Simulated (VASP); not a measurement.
# LiHfSe2 (P-3m1) in VASP: notebook

The runs below take LiHfSe2 through single point, with r2SCAN.

Everything below comes from runs of VASP 6.6.1. Logs are shortened: lines on timing, memory, paths and dates and some standing lists are left out, and cuts for length are marked.

## 1. The cell of the first run

It takes space group P-3m1 (No. 164, trigonal). Conventional cell: a = 3.706 Å, b = 3.706 Å, c = 6.600 Å, α = 90.00°, β = 90.00°, γ = 120.00°. Li (site symmetry -3m) has 6 Se at 2.71 Å and 2 Hf at 3.30 Å and 6 Li at 3.71 Å within 3.8 Å. Within 3.8 Å of Hf (site symmetry -3m) lie 6 Se at 2.70 Å and 2 Li at 3.30 Å and 6 Hf at 3.71 Å. Se (site symmetry 3m) has 3 Hf at 2.70 Å and 3 Li at 2.71 Å and 12 Se at 3.71 to 3.95 Å within 4.0 Å.

## 2. Single point, r2SCAN

Input file POSCAR:

```
LiHfSe2
1.0
    3.7059775173      0.0000000000      0.0000000000
   -1.8529887587      3.2094706758      0.0000000000
    0.0000000000      0.0000000000      6.5995639705
Li Hf Se
1 1 2
Direct
    0.0000000000      0.0000000000      0.5000000000
    0.0000000000      0.0000000000      0.0000000000
    0.3333333333      0.6666666667      0.2483033900
    0.6666666667      0.3333333333      0.7516966100
```

Input file INCAR.step1:

```
SYSTEM = LiHfSe2
ALGO = Normal ; EDIFF = 1E-4
ENCUT = 520 ; GGA = PE
ISMEAR = 0 ; LASPH = .True.
LCHARG = .False. ; LREAL = .False.
LWAVE = .True. ; NBANDS = 20
NELM = 60 ; PREC = Accurate
SIGMA = 0.1
```

Input file INCAR.step2:

```
SYSTEM = LiHfSe2
ALGO = Normal ; EDIFF = 1E-6
ENCUT = 520 ; ISIF = 2
ISMEAR = 0 ; ISTART = 1
LASPH = .True. ; LCHARG = .False.
LMIXTAU = .True. ; LREAL = .False.
LWAVE = .False. ; METAGGA = R2SCAN
NBANDS = 20 ; NELM = 60
PREC = Accurate ; SIGMA = 0.1
```

Input file KPOINTS:

```
k-points
0
Gamma
  9 9 6
  0 0 0
```

Potentials or basis: VASP PAW PBE potentials, release 64 (Li_sv, Hf_pv, Se).

On the command line:

```bash
> cat potpaw_PBE.64/Li_sv/POTCAR potpaw_PBE.64/Hf_pv/POTCAR potpaw_PBE.64/Se/POTCAR > POTCAR
> cp INCAR.step1 INCAR
> mpirun -np 1 vasp_std > vasp.out
> cp INCAR.step2 INCAR
> mpirun -np 1 vasp_std > vasp.out
```

OUTCAR:

```text
SYSTEM = LiHfSe2
   EDIFF = 1E-6
   ENCUT = 520
   ISIF = 2
   ISMEAR = 0
   ISTART = 1
   LASPH = .True.
   LREAL = .False.
   METAGGA = R2SCAN
   NELM = 60
   PREC = Accurate

 ion  position               nearest neighbor table
   1  0.000  0.000  0.500-
   2  0.000  0.000  0.000-   3 2.70   4 2.70   3 2.70   4 2.70   4 2.70   3 2.70
   3  0.333  0.667  0.248-   2 2.70   2 2.70   2 2.70
   4  0.667  0.333  0.752-   2 2.70   2 2.70   2 2.70

  LATTYP: Found a hexagonal cell.
 ALAT       =     3.7059775173
 C/A-ratio  =     1.7807889928

  Lattice vectors:

 A1 = (   3.7059775173,   0.0000000000,   0.0000000000)
 A2 = (  -1.8529887587,   3.2094706758,   0.0000000000)
 A3 = (   0.0000000000,   0.0000000000,   6.5995639705)

Analysis of symmetry for initial positions (statically):
=====================================================================
 Subroutine PRICEL returns:
 Original cell was already a primitive cell.

 Routine SETGRP: Setting up the symmetry group for a
 hexagonal supercell.

 Subroutine GETGRP returns: Found 12 space group operations
 (whereof 12 operations were pure point group operations)
 out of a pool of 24 trial point group operations.

The static configuration has the point symmetry D_3d.

Analysis of symmetry for dynamics (positions and initial velocities):
=====================================================================
 Subroutine PRICEL returns:
 Original cell was already a primitive cell.

 Routine SETGRP: Setting up the symmetry group for a
 hexagonal supercell.

 Subroutine GETGRP returns: Found 12 space group operations
 (whereof 12 operations were pure point group operations)
 out of a pool of 24 trial point group operations.

The dynamic configuration has the point symmetry D_3d.

 Subroutine INISYM returns: Found 12 space group operations
 (whereof 12 operations are pure point group operations),
 and found     1 'primitive' translations

----------------------------------------------------------------------------------------

                                     Primitive cell

  volume of cell :      78.4967

  direct lattice vectors                    reciprocal lattice vectors
     3.705977517  0.000000000  0.000000000     0.269834341  0.155788929  0.000000000
    -1.852988759  3.209470676  0.000000000     0.000000000  0.311577858  0.000000000
     0.000000000  0.000000000  6.599563971     0.000000000  0.000000000  0.151525162

  length of vectors
     3.705977517  3.705977517  6.599563971     0.311577858  0.311577858  0.151525162

  position of ions in fractional coordinates (direct lattice)
     0.000000000  0.000000000  0.500000000
     0.000000000  0.000000000  0.000000000
     0.333333333  0.666666667  0.248303390
     0.666666667  0.333333333  0.751696610

  ion indices of the primitive-cell ions
   primitive index   ion index
                 1           1
                 2           2
                 3           3
                 4           4

----------------------------------------------------------------------------------------

 KPOINTS: k-points

Automatic generation of k-mesh.
 Grid dimensions read from file:
 generate k-points for:    9    9    6

 Generating k-lattice:

  Cartesian coordinates                     Fractional coordinates (reciprocal lattice)
     0.029981593  0.017309881  0.000000000     0.111111111 -0.000000000  0.000000000
     0.000000000  0.034619762  0.000000000     0.000000000  0.111111111  0.000000000
     0.000000000  0.000000000  0.025254194     0.000000000  0.000000000  0.166666667

  Length of vectors
     0.034619762  0.034619762  0.025254194

  Shift w.r.t. Gamma in fractional coordinates (k-lattice)
     0.000000000  0.000000000  0.000000000

 Subroutine IBZKPT returns following result:
 ===========================================

 Found     62 irreducible k-points:

 Following reciprocal coordinates:
            Coordinates               Weight
  0.000000  0.000000  0.000000      1.000000
  0.111111 -0.000000  0.000000      6.000000
  0.222222 -0.000000  0.000000      6.000000
  0.333333 -0.000000  0.000000      6.000000
  0.444444 -0.000000  0.000000      6.000000
  0.111111  0.111111  0.000000      6.000000
[... 16 lines left out ...]
  0.222222  0.111111  0.166667     12.000000
 -0.111111  0.333333  0.166667     12.000000
 [... further k-points ...]
   k-points           NKPTS =     62   k-points in BZ     NKDIM =     62   number of bands    NBANDS=     20
   number of dos      NEDOS =    301   number of ions     NIONS =      4
   total plane-waves  NPLWV =  39200
   dimension x,y,z NGX =    28 NGY =   28 NGZ =   50
   dimension x,y,z NGXF=    56 NGYF=   56 NGZF=  100
   ions per type =               1   1   2
   NGX,Y,Z   is equivalent  to a cutoff of  12.56, 12.56, 12.60 a.u.
   NGXF,Y,Z  is equivalent  to a cutoff of  25.12, 25.12, 25.19 a.u.
 SYSTEM =  LiHfSe2
   PREC   = accura    normal or accurate (medium, high low for compatibility)
   ISTART =      1    job   : 0-new  1-cont  2-samecut
   ICHARG =      0    charge: 1-file 2-atom 10-const
   ISPIN  =      1    spin polarized calculation?
   LNONCOLLINEAR =      F non collinear calculations
   LSORBIT =      F    spin-orbit coupling
   LASPH  =      T    aspherical Exc in radial PAW
   ENCUT  =  520.0 eV  38.22 Ry    6.18 a.u.   6.89  6.89 12.27*2*pi/ulx,y,z
   NELM   =     60;   NELMIN=  2; NELMDL=  0     # of ELM steps
   EDIFF  = 0.1E-05   stopping-criterion for ELM
   LREAL  =      F    real-space projection
   EDIFFG = 0.1E-04   stopping-criterion for IOM
   NSW    =      0    number of steps for IOM
   IBRION =     -1    ionic relax: 0-MD 1-quasi-New 2-CG
   NFREE  =      0    steps in history (QN), initial steepest desc. (CG)
   ISIF   =      2    stress and relaxation
   ISYM   =      2    0-nonsym 1-usesym 2-fastsym
   POTIM  = 0.5000    time-step for ionic-motion
   TEBEG  =    0.0;   TEEND  =   0.0 temperature during run
   PSTRESS=    0.0 pullay stress
   NELECT =      25.0000    total number of electrons
   NUPDOWN=      -1.0000    fix difference up-down
   EMIN   =  10.00;   EMAX   =-10.00  energy-range for DOS
   EFERMI =   0.00;   METHOD = LEGACY
   ISMEAR =     0;   SIGMA  =   0.10  broadening in eV -4-tet -1-fermi 0-gaus
   EFERMI_NEDOS =   21; number of points for ismear=-14 and -15
   IALGO  =     38    algorithm
   IMIX   =      4    mixing-type and parameters
     AMIX     =   0.40;   BMIX     =  1.00
     AMIX_MAG =   1.60;   BMIX_MAG =  1.00
  volume/ion in A,a.u.               =      19.62       132.43
  Fermi-wavevector in a.u.,A,eV,Ry     =   1.117989  2.112694 17.005926  1.249900
  Thomas-Fermi vector in A             =   2.254617
   LORBIT       =      0    0 simple, 1 ext, 2 COOP (PROOUT), +10 PAW based schemes
   METAGGA = R2SCAN    functional components
   LHFCALC =     F    Hartree Fock is set to
   AEXX    =    0.0000 exact exchange contribution
   IVDW    =     0    specifies the selected vdW correction
   LEPSILON=     F    determine dielectric tensor
   LRPA    =     F    only Hartree local field effects (RPA)
 non-spin polarized calculation
 Gauss-broadening in eV      SIGMA  =   0.10
  energy-cutoff  :      520.00
  volume of cell :       78.50
 maximum number of plane-waves:      2129
   NGX = 13   NGY = 13   NGZ = 25

 number of electron      25.0000002 magnetization

 Free energy of the ion-electron system (eV)
  ---------------------------------------------------
  ext. energy  EPLUGINS =         0.00000000
  ---------------------------------------------------
  free energy    TOTEN  =       -82.09286042 eV

  energy without entropy =      -82.08788370  energy(sigma->0) =      -82.09037206

 E-fermi :   5.2954     XC(G=0): -10.4600

 val. band max:        5.2292089684   @ k =   0.3333   0.1111   0.1667
 cond. band min:       5.3089450628   @ k =   0.2222   0.1111   0.0000
 fundamental gap:      0.0797360944
 Fermi energy:         5.2954190192

 k-point     1 :       0.0000    0.0000    0.0000
  band No.  band energies     occupation
      1     -43.6477      2.00000
      2     -27.8978      2.00000
      3     -27.8978      2.00000
      4     -27.8963      2.00000
      5     -10.4404      2.00000
      6      -9.2767      2.00000
[... 12 lines left out ...]
     19       8.9058      0.00000
     20      11.9499      0.00000

 k-point     2 :       0.1111   -0.0000    0.0000
  band No.  band energies     occupation
      1     -43.6476      2.00000
      2     -27.9160      2.00000
      3     -27.9019      2.00000
      4     -27.8922      2.00000
      5     -10.3149      2.00000
      6      -9.2498      2.00000
[... 12 lines left out ...]
     19      10.0085      0.00000
     20      12.0670      0.00000

 k-point     3 :       0.2222   -0.0000    0.0000
  band No.  band energies     occupation
      1     -43.6472      2.00000
      2     -27.9617      2.00000
      3     -27.9123      2.00000
      4     -27.8819      2.00000
      5      -9.9754      2.00000
      6      -9.1799      2.00000
[... 12 lines left out ...]
     19      10.7886      0.00000
     20      12.0590      0.00000

 k-point     4 :       0.3333   -0.0000    0.0000
  band No.  band energies     occupation
      1     -43.6468      2.00000
      2     -28.0130      2.00000
      3     -27.9240      2.00000
      4     -27.8701      2.00000
      5      -9.5415      2.00000
      6      -9.0948      2.00000
[... 12 lines left out ...]
     19       9.9880      0.00000
     20      12.1743      0.00000

 k-point     5 :       0.4444   -0.0000    0.0000
  band No.  band energies     occupation
      1     -43.6466      2.00000
      2     -28.0461      2.00000
      3     -27.9316      2.00000
      4     -27.8624      2.00000
      5      -9.2321      2.00000
      6      -9.0220      2.00000
[... 12 lines left out ...]
     19      10.5841      0.00000
     20      11.4964      0.00000
[... 353 lines left out ...]
      6      -8.9494      2.00000
[... 12 lines left out ...]
     19       9.7036      0.00000
     20      12.0720      0.00000

 k-point    22 :       0.1111    0.1111    0.1667
  band No.  band energies     occupation
      1     -43.6473      2.00000
      2     -27.9463      2.00000
      3     -27.9109      2.00000
      4     -27.8849      2.00000
      5     -10.0425      2.00000
      6      -9.2567      2.00000
[... 12 lines left out ...]
     19      11.0951      0.00000
     20      12.2203      0.00000

 k-point    23 :       0.2222    0.1111    0.1667
  band No.  band energies     occupation
      1     -43.6470      2.00000
      2     -27.9909      2.00000
      3     -27.9257      2.00000
      4     -27.8739      2.00000
      5      -9.6421      2.00000
      6      -9.1835      2.00000
[... 12 lines left out ...]
     19      11.3209      0.00000
     20      11.6721      0.00000

 k-point    24 :      -0.1111    0.3333    0.1667
  band No.  band energies     occupation
      1     -43.6470      2.00000
      2     -27.9909      2.00000
      3     -27.9257      2.00000
      4     -27.8739      2.00000
      5      -9.6742      2.00000
      6      -9.1420      2.00000
[... 12 lines left out ...]
     19      10.8817      0.00000
     20      12.3035      0.00000

 [... further k-points ...]
[... 5 lines left out ...]
  --------------------------------------------------------------------------------------
  -------------------------------------------------------------------------------------
  Total        0.0196217      0.0196217      0.0852785     -0.0000000      0.0000000     -0.0000000
  in kB        0.4004938      0.4004938      1.7405994     -0.0000000      0.0000000     -0.0000000
  external PRESSURE =       0.8471956 kB  Pullay stress =       0.0000000 kB

 VOLUME and BASIS-vectors are now :
 -----------------------------------------------------------------------------
  energy-cutoff  :      520.00
  volume of cell :       78.50
      direct lattice vectors                 reciprocal lattice vectors
     3.705977517  0.000000000  0.000000000     0.269834341  0.155788929  0.000000000
    -1.852988759  3.209470676  0.000000000     0.000000000  0.311577858  0.000000000
     0.000000000  0.000000000  6.599563971     0.000000000  0.000000000  0.151525162

 POSITION                                       TOTAL-FORCE (eV/Angst)
 -----------------------------------------------------------------------------------
      0.00000      0.00000      3.29978        -0.000000      0.000000      0.000000
      0.00000      0.00000      0.00000        -0.000000      0.000000      0.000000
     -0.00000      2.13965      1.63869        -0.000000      0.000000     -0.026547
      1.85299      1.06982      4.96087         0.000000     -0.000000      0.026547
 -----------------------------------------------------------------------------------
    total drift:                                0.000000      0.000000     -0.000000

  FREE ENERGIE OF THE ION-ELECTRON SYSTEM (eV)
  ---------------------------------------------------
  free  energy   TOTEN  =       -82.0928604165 eV

  energy  without entropy=      -82.0878837047  energy(sigma->0) =      -82.09037206
```

It took 6 min on 1 thread of Intel Xeon Platinum 8259CL at 2.50GHz (Skylake/Cascade Lake), shared host; peak memory 0.27 GiB.

Results:

* Free energy: -82.0929 eV
* Largest force: 0.027 eV/Å
* Band gap on the k mesh: zero (an odd number of electrons rules out a gap without spin polarisation)

Forces in eV/Å, atoms in the order of the input:
```
Li   0.000  0.000  0.000
Hf   0.000  0.000  0.000
Se   0.000  0.000 -0.027
Se   0.000  0.000  0.027
```

Levels at points of the mesh, in eV from the Fermi level:
```csv
k point,band 8,band 9,band 10,band 11,band 12,band 13,band 14,band 15,band 16,band 17
"(0.00, 0.00, 0.00)",-3.90,-3.90,-2.67,-1.84,-1.84,0.12,0.62,0.62,2.95,3.21
"(0.00, 0.00, 0.50)",-4.63,-3.86,-3.86,-1.94,-1.94,0.55,0.55,0.71,3.55,3.55
```

Caveat: the cutoff is under 1.25 times the usual one of these potentials, so pressure, stress and relaxed cells hold a basis-set (Pulay) error; the PAW data sets were made with another functional, which shifts forces and pressure a little; spin-orbit coupling is left out, which moves the levels of the heavy elements; an odd number of electrons without spin polarisation forces a metal; a magnetic or distorted state may lie lower.

## 3. Single point, r2SCAN

POSCAR is that of step 2.

Input file INCAR.step1:

```
ALGO = Normal ; EDIFF = 1E-4
ENCUT = 520 ; GGA = PE
ISMEAR = 0 ; LASPH = T
LCHARG = F ; LREAL = F
LWAVE = T ; NBANDS = 20
NELM = 80 ; PREC = Accurate
SIGMA = 0.1
```

Input file INCAR.step2:

```
ALGO = Normal ; EDIFF = 1E-6
ENCUT = 520 ; ISIF = 2
ISMEAR = 0 ; ISTART = 1
LASPH = T ; LCHARG = F
LMIXTAU = T ; LREAL = F
LWAVE = F ; METAGGA = R2SCAN
NBANDS = 20 ; NELM = 80
PREC = Accurate ; SIGMA = 0.1
```

Input file KPOINTS:

```
k-points
0
Gamma
  12 12 6
```

Potentials or basis: VASP PAW PBE potentials, release 64 (Li_sv, Hf_pv, Se).

On the command line:

```bash
> cat potpaw_PBE.64/Li_sv/POTCAR potpaw_PBE.64/Hf_pv/POTCAR potpaw_PBE.64/Se/POTCAR > POTCAR
> cp INCAR.step1 INCAR
> mpirun -np 1 vasp_std > vasp.out
> cp INCAR.step2 INCAR
> mpirun -np 1 vasp_std > vasp.out
```

It took 9 min on 1 thread of Intel Xeon Platinum 8259CL at 2.50GHz (Skylake/Cascade Lake), shared host; peak memory 0.32 GiB.

The run converged. Its results:

| Item | Value |
| --- | --- |
| Free energy | -82.0910 eV |
| Largest force | 0.018 eV/Å |
| Band gap on the k mesh | zero (an odd number of electrons rules out a gap without spin polarisation) |

Forces on the atoms (eV/Å):
```
Li   0.000  0.000  0.000
Hf   0.000  0.000  0.000
Se   0.000  0.000 -0.018
Se   0.000  0.000  0.018
```

Levels at points of the mesh, in eV from the Fermi level:
```
           k point  band 8  band 9  band 10  band 11  band 12  band 13  band 14  band 15  band 16  band 17
(0.00, 0.00, 0.00)   -3.94   -3.94    -2.71    -1.88    -1.88     0.07     0.57     0.57     2.90     3.16
(0.50, 0.00, 0.00)   -5.59   -4.79    -4.75    -4.06    -3.35    -0.82     2.65     2.92     3.07     3.41
(0.00, 0.00, 0.50)   -4.67   -3.91    -3.91    -1.99    -1.99     0.51     0.51     0.66     3.51     3.51
(0.50, 0.00, 0.50)   -5.97   -4.98    -4.32    -3.48    -2.95    -1.18     2.62     2.83     2.94     3.21
```

Caveat: the cutoff is under 1.25 times the usual one of these potentials, so pressure, stress and relaxed cells hold a basis-set (Pulay) error; the PAW data sets were made with another functional, which shifts forces and pressure a little; spin-orbit coupling is left out, which moves the levels of the heavy elements; an odd number of electrons without spin polarisation forces a metal; a magnetic or distorted state may lie lower.

The gap in the log of VASP goes by the Fermi energy; the results here count the filled bands.